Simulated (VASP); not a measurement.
# SnAs (Fm-3m) in VASP: a series of runs

The runs below take SnAs through single point, with PBEsol.

Everything below comes from runs of VASP 6.6.1. Logs are shortened: lines on timing, memory, paths and dates and some standing lists are left out, and cuts for length are marked.

**1. The cell of the first run**

The structure is cubic, space group Fm-3m (No. 225). Conventional cell: a = 5.829 Å, b = 5.829 Å, c = 5.829 Å, α = 90.00°, β = 90.00°, γ = 90.00°. Sn (site symmetry m-3m) has 6 As at 2.91 Å within 3.8 Å. Within 3.8 Å of As (site symmetry m-3m) lie 6 Sn at 2.91 Å.

**2. Single point, PBEsol**

Contents of INCAR:

```
SYSTEM = SnAs
PREC     = Accurate       ! precision mode
ENCUT    = 500            ! plane-wave cutoff, eV
EDIFF    = 1E-6           ! SCF threshold, eV
ISMEAR   = -1             ! smearing method
SIGMA    = 0.1            ! smearing width, eV
LREAL    = .False.        ! projectors in reciprocal space
LASPH    = .True.         ! aspherical terms in the spheres
NELM     = 120            ! most SCF steps
ALGO     = Normal         ! electronic algorithm
ISIF     = 2              ! what is computed and relaxed
LWAVE    = .False.        ! write WAVECAR
LCHARG   = .False.        ! write CHGCAR
GGA      = PS             ! functional
NBANDS   = 16             ! bands
GGA_COMPAT= .False.
```

Contents of KPOINTS:

```
regular mesh
0
Gamma
  9 9 9
  0 0 0
```

Contents of POSCAR:

```
SnAs
1.0
    0.0000000000      2.9143120059      2.9143120059
    2.9143120059      0.0000000000      2.9143120059
    2.9143120059      2.9143120059      0.0000000000
Sn As
1 1
Direct
    0.0000000000      0.0000000000      0.0000000000
    0.5000000000      0.5000000000      0.5000000000
```

Potentials or basis: VASP PAW PBE potentials, release 64 (Sn_d, As).

The run is started by

```console
cat potpaw_PBE.64/Sn_d/POTCAR potpaw_PBE.64/As/POTCAR > POTCAR
mpirun -np 1 vasp_std > vasp.out
```

OUTCAR:

```text
SYSTEM = SnAs
   PREC = Accurate
   ENCUT = 500
   EDIFF = 1E-6
   ISMEAR = -1
   LREAL = .False.
   LASPH = .True.
   NELM = 120
   ISIF = 2
   GGA = PS

 ion  position               nearest neighbor table
   1  0.000  0.000  0.000-   2 2.91   2 2.91   2 2.91   2 2.91   2 2.91   2 2.91
   2  0.500  0.500  0.500-   1 2.91   1 2.91   1 2.91   1 2.91   1 2.91   1 2.91

  LATTYP: Found a face centered cubic cell.
 ALAT       =     5.8286240118

  Lattice vectors:

 A1 = (   0.0000000000,   2.9143120059,   2.9143120059)
 A2 = (   2.9143120059,   0.0000000000,   2.9143120059)
 A3 = (   2.9143120059,   2.9143120059,   0.0000000000)

Analysis of symmetry for initial positions (statically):
=====================================================================
 Subroutine PRICEL returns:
 Original cell was already a primitive cell.

 Routine SETGRP: Setting up the symmetry group for a
 face centered cubic supercell.

 Subroutine GETGRP returns: Found 48 space group operations
 (whereof 48 operations were pure point group operations)
 out of a pool of 48 trial point group operations.

The static configuration has the point symmetry O_h .

Analysis of symmetry for dynamics (positions and initial velocities):
=====================================================================
 Subroutine PRICEL returns:
 Original cell was already a primitive cell.

 Routine SETGRP: Setting up the symmetry group for a
 face centered cubic supercell.

 Subroutine GETGRP returns: Found 48 space group operations
 (whereof 48 operations were pure point group operations)
 out of a pool of 48 trial point group operations.

The dynamic configuration has the point symmetry O_h .

 Subroutine INISYM returns: Found 48 space group operations
 (whereof 48 operations are pure point group operations),
 and found     1 'primitive' translations

----------------------------------------------------------------------------------------

                                     Primitive cell

  volume of cell :      49.5038

  direct lattice vectors                    reciprocal lattice vectors
     0.000000000  2.914312006  2.914312006    -0.171567080  0.171567080  0.171567080
     2.914312006  0.000000000  2.914312006     0.171567080 -0.171567080  0.171567080
     2.914312006  2.914312006  0.000000000     0.171567080  0.171567080 -0.171567080

  length of vectors
     4.121459564  4.121459564  4.121459564     0.297162899  0.297162899  0.297162899

  position of ions in fractional coordinates (direct lattice)
     0.000000000  0.000000000  0.000000000
     0.500000000  0.500000000  0.500000000

  ion indices of the primitive-cell ions
   primitive index   ion index
                 1           1
                 2           2

----------------------------------------------------------------------------------------

 KPOINTS: regular mesh

Automatic generation of k-mesh.
 Grid dimensions read from file:
 generate k-points for:    9    9    9

 Generating k-lattice:

  Cartesian coordinates                     Fractional coordinates (reciprocal lattice)
    -0.019063009  0.019063009  0.019063009     0.111111111  0.000000000  0.000000000
     0.019063009 -0.019063009  0.019063009     0.000000000  0.111111111  0.000000000
     0.019063009  0.019063009 -0.019063009     0.000000000  0.000000000  0.111111111

  Length of vectors
     0.033018100  0.033018100  0.033018100

  Shift w.r.t. Gamma in fractional coordinates (k-lattice)
     0.000000000  0.000000000  0.000000000

 Subroutine IBZKPT returns following result:
 ===========================================

 Found     35 irreducible k-points:

 Following reciprocal coordinates:
            Coordinates               Weight
  0.000000  0.000000  0.000000      1.000000
  0.111111  0.000000  0.000000      8.000000
  0.222222  0.000000  0.000000      8.000000
  0.333333  0.000000  0.000000      8.000000
  0.444444  0.000000  0.000000      8.000000
  0.111111  0.111111  0.000000      6.000000
[... 16 lines left out ...]
 -0.333333  0.333333  0.000000     12.000000
  0.444444  0.444444  0.000000      6.000000
 [... further k-points ...]
   k-points           NKPTS =     35   k-points in BZ     NKDIM =     35   number of bands    NBANDS=     16
   number of dos      NEDOS =    301   number of ions     NIONS =      2
   total plane-waves  NPLWV =  27000
   dimension x,y,z NGX =    30 NGY =   30 NGZ =   30
   dimension x,y,z NGXF=    60 NGYF=   60 NGZF=   60
   ions per type =               1   1
   NGX,Y,Z   is equivalent  to a cutoff of  12.10, 12.10, 12.10 a.u.
   NGXF,Y,Z  is equivalent  to a cutoff of  24.20, 24.20, 24.20 a.u.
 SYSTEM =  SnAs
   PREC   = accura    normal or accurate (medium, high low for compatibility)
   ISTART =      0    job   : 0-new  1-cont  2-samecut
   ICHARG =      2    charge: 1-file 2-atom 10-const
   ISPIN  =      1    spin polarized calculation?
   LNONCOLLINEAR =      F non collinear calculations
   LSORBIT =      F    spin-orbit coupling
   LASPH  =      T    aspherical Exc in radial PAW
   ENCUT  =  500.0 eV  36.75 Ry    6.06 a.u.   7.51  7.51  7.51*2*pi/ulx,y,z
   NELM   =    120;   NELMIN=  2; NELMDL= -5     # of ELM steps
   EDIFF  = 0.1E-05   stopping-criterion for ELM
   LREAL  =      F    real-space projection
   EDIFFG = 0.1E-04   stopping-criterion for IOM
   NSW    =      0    number of steps for IOM
   IBRION =     -1    ionic relax: 0-MD 1-quasi-New 2-CG
   NFREE  =      0    steps in history (QN), initial steepest desc. (CG)
   ISIF   =      2    stress and relaxation
   ISYM   =      2    0-nonsym 1-usesym 2-fastsym
   POTIM  = 0.5000    time-step for ionic-motion
   TEBEG  =    0.0;   TEEND  =   0.0 temperature during run
   PSTRESS=    0.0 pullay stress
   NELECT =      19.0000    total number of electrons
   NUPDOWN=      -1.0000    fix difference up-down
   EMIN   =  10.00;   EMAX   =-10.00  energy-range for DOS
   EFERMI =   0.00;   METHOD = LEGACY
   ISMEAR =    -1;   SIGMA  =   0.10  broadening in eV -4-tet -1-fermi 0-gaus
   EFERMI_NEDOS =   21; number of points for ismear=-14 and -15
   IALGO  =     38    algorithm
   IMIX   =      4    mixing-type and parameters
     AMIX     =   0.40;   BMIX     =  1.00
     AMIX_MAG =   1.60;   BMIX_MAG =  1.00
  volume/ion in A,a.u.               =      24.75       167.03
  Fermi-wavevector in a.u.,A,eV,Ry     =   1.189725  2.248255 19.258312  1.415446
  Thomas-Fermi vector in A             =   2.325826
   LORBIT       =      0    0 simple, 1 ext, 2 COOP (PROOUT), +10 PAW based schemes
   GGA     = PS    functional components
   LHFCALC =     F    Hartree Fock is set to
   AEXX    =    0.0000 exact exchange contribution
   IVDW    =     0    specifies the selected vdW correction
   LEPSILON=     F    determine dielectric tensor
   LRPA    =     F    only Hartree local field effects (RPA)
 non-spin polarized calculation
  energy-cutoff  :      500.00
  volume of cell :       49.50
 maximum number of plane-waves:      1279
 NGX is ok and might be reduce to    30
   NGX = 15   NGY = 15   NGZ = 15

 number of electron      19.0000006 magnetization

 Free energy of the ion-electron system (eV)
  ---------------------------------------------------
  ext. energy  EPLUGINS =         0.00000000
  ---------------------------------------------------
  free energy    TOTEN  =        -9.50219475 eV

  energy without entropy =       -9.46984335  energy(sigma->0) =       -9.48601905

 E-fermi :   6.2796     XC(G=0): -10.2170

 val. band max:        6.2404407569   @ k =   0.4444   0.1111   0.0000
 cond. band min:       6.3248196798   @ k =   0.4444   0.2222   0.1111
 fundamental gap:      0.0843789229
 Fermi energy:         6.2795627224

 k-point     1 :       0.0000    0.0000    0.0000
  band No.  band energies     occupation
      1     -15.1447      2.00000
      2     -15.1447      2.00000
      3     -15.1366      2.00000
      4     -15.1366      2.00000
      5     -15.1366      2.00000
      6      -6.4944      2.00000
[... 8 lines left out ...]
     15      12.2855      0.00000
     16      12.2855      0.00000

 k-point     2 :       0.1111    0.0000    0.0000
  band No.  band energies     occupation
      1     -15.1457      2.00000
      2     -15.1457      2.00000
      3     -15.1362      2.00000
      4     -15.1348      2.00000
      5     -15.1348      2.00000
      6      -6.3557      2.00000
[... 8 lines left out ...]
     15      12.6195      0.00000
     16      12.6195      0.00000

 k-point     3 :       0.2222    0.0000    0.0000
  band No.  band energies     occupation
      1     -15.1490      2.00000
      2     -15.1490      2.00000
      3     -15.1353      2.00000
      4     -15.1295      2.00000
      5     -15.1295      2.00000
      6      -5.9505      2.00000
[... 8 lines left out ...]
     15      13.4794      0.00000
     16      13.4794      0.00000

 k-point     4 :       0.3333    0.0000    0.0000
  band No.  band energies     occupation
      1     -15.1531      2.00000
      2     -15.1531      2.00000
      3     -15.1343      2.00000
      4     -15.1230      2.00000
      5     -15.1230      2.00000
      6      -5.3292      2.00000
[... 8 lines left out ...]
     15      14.8075      0.00000
     16      14.8075      0.00000
[... 324 lines left out ...]
 k-point    22 :      -0.4444    0.3333    0.0000
  band No.  band energies     occupation
      1     -15.1740      2.00000
      2     -15.1403      2.00000
      3     -15.1388      2.00000
      4     -15.1161      2.00000
      5     -15.1131      2.00000
      6      -4.1051      2.00000
[... 8 lines left out ...]
     15      16.9689      0.00000
     16      17.1231      0.00000

 k-point    23 :      -0.3333    0.3333    0.0000
  band No.  band energies     occupation
      1     -15.1677      2.00000
      2     -15.1455      2.00000
      3     -15.1313      2.00000
      4     -15.1213      2.00000
      5     -15.1161      2.00000
      6      -4.1148      2.00000
[... 8 lines left out ...]
     15      15.6832      0.00000
     16      15.8927      0.00000

 k-point    24 :       0.4444    0.4444    0.0000
  band No.  band energies     occupation
      1     -15.1819      2.00000
      2     -15.1467      2.00000
      3     -15.1336      2.00000
      4     -15.1106      2.00000
      5     -15.1106      2.00000
      6      -4.2258      2.00000
[... 8 lines left out ...]
     15      17.4455      0.00000
     16      19.2555      0.00000

 [... further k-points ...]

------------------------ aborting loop because EDIFF is reached ----------------------------------------

  FORCE on cell =-STRESS in cart. coord.  units (eV):
  Direction    XX          YY          ZZ          XY          YZ          ZX
  --------------------------------------------------------------------------------------
  -------------------------------------------------------------------------------------
  Total       -1.1344309     -1.1344309     -1.1344309      0.0000000      0.0000000     -0.0000000
  in kB      -36.7155884    -36.7155884    -36.7155884      0.0000000      0.0000000     -0.0000000
  external PRESSURE =     -36.7155884 kB  Pullay stress =       0.0000000 kB

 VOLUME and BASIS-vectors are now :
 -----------------------------------------------------------------------------
  energy-cutoff  :      500.00
  volume of cell :       49.50
      direct lattice vectors                 reciprocal lattice vectors
     0.000000000  2.914312006  2.914312006    -0.171567080  0.171567080  0.171567080
     2.914312006  0.000000000  2.914312006     0.171567080 -0.171567080  0.171567080
     2.914312006  2.914312006  0.000000000     0.171567080  0.171567080 -0.171567080

 POSITION                                       TOTAL-FORCE (eV/Angst)
 -----------------------------------------------------------------------------------
      0.00000      0.00000      0.00000        -0.000000     -0.000000      0.000000
      2.91431      2.91431      2.91431         0.000000      0.000000      0.000000
 -----------------------------------------------------------------------------------
    total drift:                               -0.000000      0.000000      0.000000

  FREE ENERGIE OF THE ION-ELECTRON SYSTEM (eV)
  ---------------------------------------------------
  free  energy   TOTEN  =        -9.5021947471 eV

  energy  without entropy=       -9.4698433501  energy(sigma->0) =       -9.48601905
```

Run time: 14 s. Hardware: 1 thread of Intel Xeon 8481C, shared host; peak memory 0.18 GiB.

What came out:

* Free energy: -9.5022 eV
* Pressure: -3.7 GPa
* Band gap on the k mesh: zero (an odd number of electrons rules out a gap without spin polarisation)

Caveat: the cell stands under tension; the PAW data sets were made with another functional, which shifts forces and pressure a little; spin-orbit coupling is left out, which moves the levels of the heavy elements; an odd number of electrons without spin polarisation forces a metal; a magnetic or distorted state may lie lower.

**3. Single point, PBEsol**

This run uses another cell than the first one, of 23.84 Å³/atom.

Contents of INCAR:

```
PREC = Accurate ; ENCUT = 500
EDIFF = 1E-6 ; ISMEAR = -1
SIGMA = 0.1 ; LREAL = F
LASPH = T ; NELM = 120
ALGO = Normal ; ISIF = 2
LWAVE = F ; LCHARG = F
GGA = PS ; NBANDS = 16
GGA_COMPAT = F
```

Contents of KPOINTS:

```
Automatic mesh
0
Gamma
  9 9 9
```

Contents of POSCAR:

```
SnAs
1.0
    0.0000000000      2.8778792866      2.8778792866
    2.8778792866      0.0000000000      2.8778792866
    2.8778792866      2.8778792866      0.0000000000
Sn As
1 1
Direct
    0.0000000000      0.0000000000      0.0000000000
    0.5000000000      0.5000000000      0.5000000000
```

Potentials or basis: VASP PAW PBE potentials, release 64 (Sn_d, As).

The run is started by

```console
cat potpaw_PBE.64/Sn_d/POTCAR potpaw_PBE.64/As/POTCAR > POTCAR
mpirun -np 1 vasp_std > vasp.out
```

Wall time 22 s (1 thread of Intel Xeon 8481C, shared host); peak memory 0.18 GiB.

The run converged. Its results:

```yaml
Free_energy: -9.5309 eV
Pressure: -1.4 GPa
Band_gap_on_the_k_mesh: zero (an odd number of electrons rules out a gap without spin polarisation)
```

Levels at points of the mesh, in eV from the Fermi level:
| k point | band 7 | band 8 | band 9 | band 10 | band 11 | band 12 | band 13 | band 14 |
| --- | --- | --- | --- | --- | --- | --- | --- | --- |
| (0.00, 0.00, 0.00) | -2.82 | -1.09 | -1.09 | -1.09 | 5.36 | 5.36 | 5.36 | 5.97 |

Caveat: the PAW data sets were made with another functional, which shifts forces and pressure a little; spin-orbit coupling is left out, which moves the levels of the heavy elements; an odd number of electrons without spin polarisation forces a metal; a magnetic or distorted state may lie lower.

The gap in the log of VASP goes by the Fermi energy; the results here count the filled bands.